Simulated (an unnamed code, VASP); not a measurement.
## One calculation of MnAu, two programs

```xyz
2
Lattice="3.0971 0.0000 0.0000 0.0000 3.0971 0.0000 0.0000 0.0000 3.0971" Properties=species:S:1:pos:R:3 pbc="T T T"
Mn    1.5485    1.5485    1.5485
Au    0.0000    0.0000    0.0000
```

Alike in both runs: functional PBEsol; k mesh 11 × 11 × 11; occupations fermi-dirac, width 0.05 eV; collinear spin.

The unnamed code relaxed the structure, and its values are those at the end. VASP's run is a single point on that final structure, the one shown.

|  | VASP | unnamed code |
| --- | --- | --- |
| version | VASP 6.6.1 | unnamed code |
| potentials or method | VASP PAW PBE potentials, release 64 (Mn_pv, Au) | PAW with the unnamed code's default frozen-core files, scalar-relativistic |
| plane-wave cutoff (eV) | 500 | 420 |
| valence electrons in the cell | 24 | 34 |

The unnamed code gave:

- pressure (GPa): 8.6
- net moment per atom (μB): 1.96
- size of the moment on the site where the two differ most (μB): 0.12

**Question.** Which values does VASP return?

**Answer.** Pressure (GPa): 8.4; net moment per atom (μB): 1.96; size of the moment on the site where the two differ most (μB): 0.08.

VASP's potentials were made for PBE, not for PBEsol. Site moments also hang on the region over which each program counts them. The functional is the same, so the differences come from potentials, cutoffs and numerics. VASP's potentials hold 24 valence electrons a cell and the unnamed code's 34, so a difference there can come from the potentials and not from the codes. The unnamed code's warnings: stress scf threshold loose.

Neither program's run includes spin-orbit coupling.

Run times:

|  | unnamed code | VASP |
| --- | --- | --- |
| wall time | 9.6 s | not given |
| run on | 1 thread | 1 core |
| processor | Arm Neoverse V1 | Intel Xeon Platinum 8488C (Sapphire Rapids) |
| launch command | `dft run input.yaml --threads 1 --pin off --max-ram 3072MiB --backend cpu --events-out ev --progress --plain --runs-dir out` | `mpirun -np 1 vasp_std > vasp.out` |

Each time is that of a single run on a host shared with other jobs, which can slow it. The unnamed code's time covers its whole relaxation. The unnamed code was a development build. These times show the scale of the cost.
